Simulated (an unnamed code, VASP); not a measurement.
# Ge3N4 in two plane-wave programs, part 2 of 2

One calculation is typed for both programs; each brings its own data sets and cutoff. How far apart do they land? The structure shown is the end of the VASP relaxation below.

VASP 6.6.1 and the unnamed code.

So far: The starting structure; VASP: relaxation, PBE.

## Step 3: unnamed code: single point, PBE

Level of this step: the unnamed code beside VASP: Kohn-Sham DFT, plane waves, PBE (unnamed code).

The unnamed code runs on its default PAW (the set named soft_2) files.

The same cell, functional, mesh and smearing now go to the unnamed code, which takes its cutoff from its data sets.

input.yaml reads:

```yaml
crystal:
  lattice:
    - [8.05093149, 0.0, 0.0]
    - [-4.02546574, 6.97231119, 0.0]
    - [0.0, 0.0, 3.08352139]
  atoms:
    - { symbol: Ge, position: [0.16886369, 0.76240848, 0.25] }
    - { symbol: Ge, position: [0.40645521, 0.16886369, 0.75] }
    - { symbol: Ge, position: [0.76240848, 0.59354479, 0.75] }
    - { symbol: Ge, position: [0.23759152, 0.40645521, 0.25] }
    - { symbol: Ge, position: [0.59354479, 0.83113631, 0.25] }
    - { symbol: Ge, position: [0.83113631, 0.23759152, 0.75] }
    - { symbol: "N", position: [0.30437677, 0.32977645, 0.75] }
    - { symbol: "N", position: [0.32977645, 0.02539968, 0.25] }
    - { symbol: "N", position: [0.02539968, 0.69562323, 0.75] }
    - { symbol: "N", position: [0.97460032, 0.30437677, 0.25] }
    - { symbol: "N", position: [0.69562323, 0.67022355, 0.25] }
    - { symbol: "N", position: [0.67022355, 0.97460032, 0.75] }
    - { symbol: "N", position: [0.33333333, 0.66666667, 0.25] }
    - { symbol: "N", position: [0.66666667, 0.33333333, 0.75] }
hamiltonian:
  xc: pbe
  pseudopotentials: { kind: paw }
kpoints:
  mp_grid: { grid: [4, 4, 7] }
scf:
  occupations: { method: gaussian, width: 0.05 }
  n_extra_bands: 7
output:
  forces: true
  stress: true
  eigenvalues: true
```

The run is started by

```console
dft run input.yaml --threads 4 --pin off --max-ram 9216MiB --backend cpu --events-out ev --progress --plain --runs-dir out
```

Numbers of over 12 decimals in the logs are rounded to 6 here.

The log of the run:

```text
scf.n_extra_bands = 7 over 62 filled bands (N_el = 124.0): the run solves 69 bands
Engine: dft, x86_64-unknown-linux-gnu
Pseudopotentials: kind: paw
Pseudopotential: Ge, paw, valence charge 14, recommended cutoff 420 eV (normal), Ge.paw
Pseudopotential: N, paw, valence charge 5, recommended cutoff 420 eV (normal), N.paw
Functional definition: PBE
  parameter kappa = 0.804
  parameter beta = 0.066725
  exchange = pbe_x(kappa = kappa, mu = beta*pi^2/3)
  correlation = pbe_c(beta = beta)
Crystal: 14 atoms, lattice volume = 173.089 Å³
Basis set: ecut = 420 eV, 3377 PW (Γ), exchange–correlation on 108×108×48 points (8 copies of the dense FFT grid, shifted against one another)
Bands: 69, of which v1, the nominal top of the filled ones, is band 62 counted from 1 (61 counted from 0)
Symmetry: 12 space group operations
Space group: P63/m (ITA 176), of the structure as read, at distance tolerance 5.6e-5 Å
k-points: 16 of 112
Non-local potential: Ge, projectors of the file, l = 0: 2, l = 1: 2, l = 2: 3, l = 3: 1
Non-local potential: N, projectors of the file, l = 0: 2, l = 1: 2, l = 2: 1
PAW form: soft (Blöchl's): semilocal exchange-correlation on the pseudo side does not see the compensation charge
PAW one-centre angular grid: Ge, 590 points (default); XC on 64 Gauss nodes
PAW one-centre angular grid: N, 110 points (default); XC on 64 Gauss nodes
Initial density: superposition of atomic densities (neutral atoms: chi_scale 0, normalization atom), corrected by the library's trained network
Initial wavefunctions: pseudopotential atomic-orbital guess
Functional: x = pbe(κ = 0.804, μ = 0.219515), c = pbe(β = 0.066725)
SCF iter   1: F=—  HF=-28841.925057 eV  |F-HF|=—  |Δ(HF+E_count)|=         —  Δρ=2.20e-3  dr2=9.49e-3  ethr=1.77e-3  ⟨swp⟩=6.1  Hψ=4211  notcnv=0
preconditioner: auto → Resta (q_TF=auto, 2.581 Å⁻¹)  ε∞=3.4  [insulator: Δε(μ)=2.184 eV  Ē_g=20.322 eV  σ=0.050 eV  W_gap=1.00  n_scr=56 (ndim 8)  ℏωp=31.4 eV  f_vac=0.077  D(μ)=0.00/eV (n_scr^D=0)  ε∞_Penn≈3.4]
SCF iter   2: F=—  HF=-28841.917898 eV  |F-HF|=—  |Δ(HF+E_count)|=   7.16e-3  Δρ=1.06e-3  dr2=1.94e-3  ethr=7.65e-6  ⟨swp⟩=2.0  Hψ=2330  notcnv=0  defer=2
SCF iter   3: F=—  HF=-28841.918271 eV  |F-HF|=—  |Δ(HF+E_count)|=   3.73e-4  Δρ=4.26e-4  dr2=4.19e-4  ethr=1.56e-6  ⟨swp⟩=2.0  Hψ=2070  notcnv=0  defer=2
SCF iter   4: F=—  HF=-28841.918297 eV  |F-HF|=—  |Δ(HF+E_count)|=   2.67e-5  Δρ=1.44e-4  dr2=7.02e-5  ethr=3.38e-7  ⟨swp⟩=2.0  Hψ=1978  notcnv=0  defer=2
SCF iter   5: F=—  HF=-28841.918221 eV  |F-HF|=—  |Δ(HF+E_count)|=   7.66e-5  Δρ=7.19e-5  dr2=1.36e-5  ethr=5.66e-8  ⟨swp⟩=2.0  Hψ=1484  notcnv=0  defer=2
SCF iter   6: F=—  HF=-28841.918229 eV  |F-HF|=—  |Δ(HF+E_count)|=   8.04e-6  Δρ=4.35e-5  dr2=4.15e-6  ethr=1.10e-8  ⟨swp⟩=2.0  Hψ=1563  notcnv=0  defer=2
SCF iter   7: F=—  HF=-28841.918230 eV  |F-HF|=—  |Δ(HF+E_count)|=   1.23e-6  Δρ=1.43e-5  dr2=2.88e-7  ethr=3.35e-9  ⟨swp⟩=2.1  Hψ=1634  notcnv=0  defer=2
SCF iter   8: F=-28841.918231 eV  HF=-28841.918231 eV  |F-HF|=8.85e-8  |Δ(HF+E_count)|=   7.28e-7  Δρ=3.57e-6  dr2=2.41e-8  ethr=8.06e-11  ⟨swp⟩=9.9  Hψ=4556  notcnv=0
SCF 1 converged in 8 iterations: F = -28841.918231 eV  dr2 = 2.41e-8
  greatest PAW one-centre occupation: 0.999 electrons in one spin orbital (limit 2), on the Ge atom at site 5 (counted from 0), in its partial waves of l = 2
SCF converged after 8 iterations
Free energy (F): -28841.918231 eV
Harris-Foulkes:  -28841.918231 eV  (|F-HF|=8.85e-8)
Internal energy: -28841.918231 eV  (E = F + TS)
E sigma→0 (E₀):  -28841.918231 eV
Fermi energy:    9.957203 eV
--- Per-component energies (eV) ---
  E_band       = -802.783462
  E_kinetic    = 1728.869619
  E_local      = -16753.805904  (includes V_loc(G=0)·N_el)
  E_nonlocal   = 2909.340381
  E_hartree    = 7195.574332
  E_xc         = -931.903157
  E_vxc        = -997.395914  (∫ρ·V_xc dr)
  E_paw        = -13168.928711  (= ΣΔE_a)
  E_vpaw       = -2080.935000  (= ΣTr[D̂ρ^β])
  E_aug_tail   = 0.002263  (compensation charges beyond the density's cutoff)
  E_ewald      = -9821.067054
  E_smearing   = -0.000000  (= −TS)
  E_closure    = -0.000000  (closes the sum)
  Σ components = -28841.918231   (vs F -28841.918231, Δ=0.00e0)
--- Forces (eV/Å), atoms counted from 1 ---
  atom   1  Ge    -0.01016946     0.00492491    -0.00000000
  atom   2  Ge    -0.00934983    -0.00634456    -0.00000000
  atom   3  Ge    -0.00081963     0.01126947     0.00000000
  atom   4  Ge     0.00081963    -0.01126947    -0.00000000
  atom   5  Ge     0.00934983     0.00634456     0.00000000
  atom   6  Ge     0.01016946    -0.00492491     0.00000000
  atom   7  N      0.01602071     0.00256982     0.00000000
  atom   8  N      0.01023588    -0.01258943     0.00000000
  atom   9  N     -0.00578483    -0.01515925     0.00000000
  atom  10  N      0.00578483     0.01515925    -0.00000000
  atom  11  N     -0.01602071    -0.00256982     0.00000000
  atom  12  N     -0.01023588     0.01258943    -0.00000000
  atom  13  N     -0.00000000    -0.00000000    -0.00000000
  atom  14  N      0.00000000     0.00000000     0.00000000
  max |Σ_I F_I| component: 7.52e-18 eV/Å
--- Stress (GPa, compression-positive) ---
        5.295235       0.000000       0.000000
       -0.000000       5.295235       0.000000
        0.000000       0.000000       5.859807
  P = ⅓ Tr σ = 5.4834 GPa (54.834 kbar)
--- Band table (eV; the first three rows and the last of 16) ---
  k-point 0: bands = [... 58 lower, 8.0292, 8.4384, 8.6496, 8.8847, 11.0297, 12.3696, 12.3696, 12.5747, ... 3 higher]
  k-point 1: bands = [... 58 lower, 7.9722, 8.0133, 8.1034, 8.8252, 12.0225, 13.1608, 13.1608, 13.9425, ... 3 higher]
  k-point 2: bands = [... 58 lower, 7.7028, 7.8573, 7.8573, 8.6397, 13.4447, 13.4626, 13.4626, 14.8673, ... 3 higher]
  k-point 15: bands = [... 58 lower, 7.7380, 7.8308, 7.9070, 8.0739, 12.8004, 13.0936, 13.8523, 14.0821, ... 3 higher]
```

Elapsed: 2.3 s, on 4 threads of AMD EPYC 7R13 (Zen 3), shared host; peak memory 0.73 GiB.

The run ends at a pressure of 5.48 GPa, with forces up to 0.016 eV/Å.

## Step 4: Differences

Known differences besides the potentials themselves: the cutoff is 420 eV in the unnamed code and 520 eV in VASP; VASP leaves aspherical gradient terms in its spheres out (LASPH is not set), the unnamed code keeps them. Total energies have different zeros and are not compared.

Compared:

```
                                        quantity  unnamed  VASP  difference
                                  pressure (GPa)    5.48   4.70       +0.78
pressure without the unnamed code's Pulay correction (GPa)    5.04   4.70       +0.33
                          gap on the k mesh (eV)   2.145  2.146      -0.001
```

At this near-relaxed geometry the largest component of a force difference is 9 meV/Å. A gap on the mesh is an upper bound, since the band edges may lie between its points. The unnamed code's pressure holds a Pulay correction of 0.45 GPa; VASP's holds none.

## Step 5: unnamed code: single point, PBEsol

A single point gives forces, pressure and levels at one fixed geometry, so differences don't come from the geometry; what else differs is listed under the comparison.

input.yaml, as its differences from that of step 3:

```diff
@@ -21,3 +21,3 @@
 hamiltonian:
-  xc: pbe
+  xc: pbesol
   pseudopotentials: { kind: paw }
@@ -26,3 +26,3 @@
 scf:
-  occupations: { method: gaussian, width: 0.05 }
+  occupations: { method: gaussian, width: 0.01 }
   n_extra_bands: 7
```

The log of the run:

```text
[...]
Crystal: 14 atoms, lattice volume = 173.089 Å³
Basis set: ecut = 420 eV, 3377 PW (Γ), exchange–correlation on 108×108×48 points (8 copies of the dense FFT grid, shifted against one another)
Bands: 69, of which v1, the nominal top of the filled ones, is band 62 counted from 1 (61 counted from 0)
Symmetry: 12 space group operations
[...]
k-points: 16 of 112
[...]
k-point 0: bands = [... 58 lower, 7.8991, 8.3199, 8.5256, 8.7667, 10.8680, 12.1711, 12.1711, 12.3319, ... 3 higher]
  k-point 1: bands = [... 58 lower, 7.8378, 7.8810, 7.9656, 8.7091, 11.8636, 12.9700, 12.9700, 13.7242, ... 3 higher]
  k-point 2: bands = [... 58 lower, 7.5685, 7.7213, 7.7213, 8.5217, 13.2428, 13.2428, 13.2855, 14.6357, ... 3 higher]
  k-point 15: bands = [... 58 lower, 7.6029, 7.6972, 7.7769, 7.9458, 12.5801, 12.8748, 13.6323, 13.8597, ... 3 higher]
[key lines of the parts left out:]
SCF converged after 8 iterations
Free energy (F): -28550.931439 eV
Fermi energy:    9.817350 eV
P = ⅓ Tr σ = 0.2982 GPa (2.982 kbar)
```

Run time: 2.4 s. Hardware: 4 threads; peak memory 0.73 GiB.

The run ends at a pressure of 0.30 GPa, with forces up to 0.029 eV/Å.

## Step 6: VASP: single point, PBEsol

The same cell, functional, mesh and smearing now go to VASP, with its own data sets and cutoff.

INCAR reads:

```
SYSTEM = Ge3N4
PREC = Accurate
ENCUT = 520
EDIFF = 1E-07
NELM = 100
ISMEAR = 0
SIGMA = 0.01
LREAL = .FALSE.
ALGO = Normal
GGA = PS
NBANDS = 76
LORBIT = 11
LWAVE = .FALSE.
LCHARG = .FALSE.
KPAR = 8
```

POSCAR reads:

```
Ge3N4
1.0
    8.0509314900      0.0000000000      0.0000000000
   -4.0254657400      6.9723111900      0.0000000000
    0.0000000000      0.0000000000      3.0835213900
Ge N
6 8
Direct
    0.1688636900      0.7624084800      0.2500000000
    0.4064552100      0.1688636900      0.7500000000
    0.7624084800      0.5935447900      0.7500000000
    0.2375915200      0.4064552100      0.2500000000
    0.5935447900      0.8311363100      0.2500000000
    0.8311363100      0.2375915200      0.7500000000
    0.3043767700      0.3297764500      0.7500000000
    0.3297764500      0.0253996800      0.2500000000
    0.0253996800      0.6956232300      0.7500000000
    0.9746003200      0.3043767700      0.2500000000
    0.6956232300      0.6702235500      0.2500000000
    0.6702235500      0.9746003200      0.7500000000
    0.3333333300      0.6666666700      0.2500000000
    0.6666666700      0.3333333300      0.7500000000
```

KPOINTS reads:

```
Automatic mesh
0
Gamma
4 4 7
0 0 0
```

PAW data sets: Ge_d and N (PBE family, release 64).

The run is started by

```console
mpirun -np 8 vasp_std
```

The log of the run:

```text
[banner, memory and clock lines left out]
running    8 mpi-ranks, on    1 nodes
[...]
[... a notice as in an earlier step ...]

|                                                                             |
|               ----> ADVICE to this user running VASP <----                  |
|                                                                             |
|     You enforced a specific xc type in the INCAR file but a different       |
|     [... a line on the potential file left out ...]
|     I HOPE YOU KNOW WHAT YOU ARE DOING!                                     |
|                                                                             |

 LDA part: xc-table for (Slater+PW92), standard interpolation
 POSCAR, INCAR and KPOINTS ok, starting setup
[...]
entering main loop
       N       E                     dE             d eps       ncg     rms          rms(c)
DAV:   1     0.197085369799E+04    0.19709E+04   -0.51817E+04  3296   0.430E+03
DAV:   2     0.377409033555E+03   -0.15934E+04   -0.15011E+04  2432   0.120E+03
DAV:   3    -0.659851022936E+02   -0.44339E+03   -0.42409E+03  2684   0.307E+02
DAV:   4    -0.113305883156E+03   -0.47321E+02   -0.46495E+02  2836   0.116E+02
[...]
DAV:  14    -0.100819590601E+03   -0.70096E-05   -0.15300E-05  2824   0.167E-02    0.523E-03
DAV:  15    -0.100819590788E+03   -0.18702E-06   -0.22286E-06  3008   0.128E-02    0.254E-03
DAV:  16    -0.100819590714E+03    0.73320E-07   -0.79045E-07  2888   0.556E-03
   1 F= -.10081959E+03 E0= -.10081959E+03  d E =-.490759E-26
```

From OUTCAR (step 6):

```text
  Total       -0.3832104     -0.3832104     -0.3534935     -0.0000001      0.0000000      0.0000000
  in kB       -3.5471374     -3.5471374     -3.2720667     -0.0000005      0.0000000      0.0000000
  external PRESSURE =      -3.4554472 kB  Pullay stress =       0.0000000 kB

 POSITION                                       TOTAL-FORCE (eV/Angst)
 -----------------------------------------------------------------------------------
     -1.70954      5.31575      0.77088         0.035710     -0.001701      0.000000
      2.59259      1.17737      2.31264         0.019328      0.030075     -0.000000
      3.74880      4.13838      2.31264         0.016382     -0.031777     -0.000000
      0.27666      2.83393      0.77088        -0.016382      0.031777      0.000000
      1.43288      5.79494      0.77088        -0.019328     -0.030075      0.000000
      5.73500      1.65656      2.31264        -0.035710      0.001701      0.000000
      1.12301      2.29930      2.31264         0.001333      0.016959      0.000000
      2.55276      0.17709      0.77088         0.015354      0.007325     -0.000000
     -2.59572      4.85010      2.31264         0.014021     -0.009634      0.000000
      6.62118      2.12221      0.77088        -0.014021      0.009634     -0.000000
      2.90245      4.67301      0.77088        -0.001333     -0.016959     -0.000000
      1.47270      6.79522      2.31264        -0.015354     -0.007325      0.000000
     -0.00000      4.64821      0.77088         0.000000      0.000000      0.000000
      4.02547      2.32410      2.31264         0.000000      0.000000     -0.000000
 -----------------------------------------------------------------------------------
    total drift:                               -0.000000     -0.000000      0.000000

  FREE ENERGIE OF THE ION-ELECTRON SYSTEM (eV)
  ---------------------------------------------------
  free  energy   TOTEN  =      -100.8195907143 eV

  energy  without entropy=     -100.8195907143  energy(sigma->0) =     -100.81959071

[... 1 part as in an earlier step ...]

[... 2 further parts left out ...]
[key lines of the parts left out:]
E-fermi :   5.0656
```

The run ends at a pressure of -0.35 GPa, with forces up to 0.036 eV/Å.

## Step 7: Side by side

What differs besides the data sets and the points named for the pairs above, as far as they apply: the unnamed code makes its cores anew for this functional, VASP keeps those of its PBE data sets. Total energies have different zeros and are not compared.

Compared:

```
                                        quantity  unnamed  VASP  difference
                                  pressure (GPa)    0.30  -0.35       +0.64
pressure without the unnamed code's Pulay correction (GPa)   -0.17  -0.35       +0.17
                          gap on the k mesh (eV)   2.101  2.111      -0.010
```

At this near-relaxed geometry the largest component of a force difference is 9 meV/Å. A gap on the mesh is an upper bound, since the band edges may lie between its points. The unnamed code's pressure holds a Pulay correction of 0.47 GPa; VASP's holds none.

## Step 8: Results

* difference in gap on the k mesh (single point, PBE): -0.0012 eV
* difference in pressure (single point, PBE): 0.78 GPa
* difference in gap on the k mesh (single point, PBEsol): -0.0095 eV
* difference in pressure (single point, PBEsol): 0.64 GPa

What this shows: The difference in pressure is 0.78 GPa (single point, PBE), within the 1 GPa picked in this series as the mark of a large difference. How closely two codes agree says nothing of how well the functional describes the real material.

[Lines on the potential files, build, host, timing and source positions are cut from VASP's logs without a mark.]

[Logs are printed without paths, hosts, clocks, repeated set-up lines and the standing remarks that a program may print on its own settings, such as how far it seeks lower states.]

[Hosts, paths, dates, database ids (printed as entryN), source tags and the programs' standing remarks are cut or masked in the printed files.]
